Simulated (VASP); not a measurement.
Wanted: the native input for a VASP 6.6.1 run.

```
Task                   : work function
Functional             : PBE
Potentials or basis    : VASP PAW PBE potentials, release 64 (W_sv, Ta_pv)
Cutoff                 : 520 eV
k mesh                 : 10 × 10 × 1
Occupations            : gaussian, width 0.05 eV
Spin                   : no spin polarisation
Dipole correction      : yes
Further INCAR settings : ALGO = Normal; EDIFF = 1e-06
```

The structure of TaW lies in POSCAR:

```
TaW
1.0
    2.8156310853      0.0000000000      0.0000000000
   -0.9649541523      2.6451166123      0.0000000000
    0.0000000000      0.0000000000     26.3034960250
W Ta
3 3
Direct
    0.5000000000      0.5000000000      0.2851332003
    0.5000000000      0.5000000000      0.4570266401
    0.5000000000      0.5000000000      0.6289200798
    0.0000000000      0.0000000000      0.3710799202
    0.0000000000      0.0000000000      0.5429733599
    0.0000000000      0.0000000000      0.7148667997
```

The cell isn't the ideal one: the (0 0 1) slab of TaW, cut from the database cell, not relaxed.

These files were run (other wordings do the same):

INCAR

```
SYSTEM = TaW
ALGO = Normal
DIPOL = 0.5 0.5 0.500
EDIFF = 1E-6
ENCUT = 520
GGA = PE
IDIPOL = 3
ISIF = 2
ISMEAR = 0
LASPH = .True.
LCHARG = .True.
LDIPOL = .True.
LELF = .True.
LREAL = .False.
LVACPOTAV = .True.
LVHAR = .True.
LWAVE = .False.
NELM = 100
PREC = Accurate
SIGMA = 0.05
```

KPOINTS

```
k-points
0
Gamma
  10 10 1
  0 0 0
```

Potentials or basis: VASP PAW PBE potentials, release 64 (W_sv, Ta_pv).

Run with:

```sh
$ cat potpaw_PBE.64/W_sv/POTCAR potpaw_PBE.64/Ta_pv/POTCAR > POTCAR
$ mpirun -np 1 vasp_std > vasp.out
```

It gave:

* Largest force: 0.620 eV/Å
* Band gap on the k mesh: none (metal or under the smearing width)
* Work function of the upper face: 4.74 eV
* Work function of the lower face: 4.82 eV

Wall time 6 min on 1 thread of Intel(R) Xeon(R) 6975P-C (Granite Rapids), with other jobs on the host, peak memory 0.44 GiB.
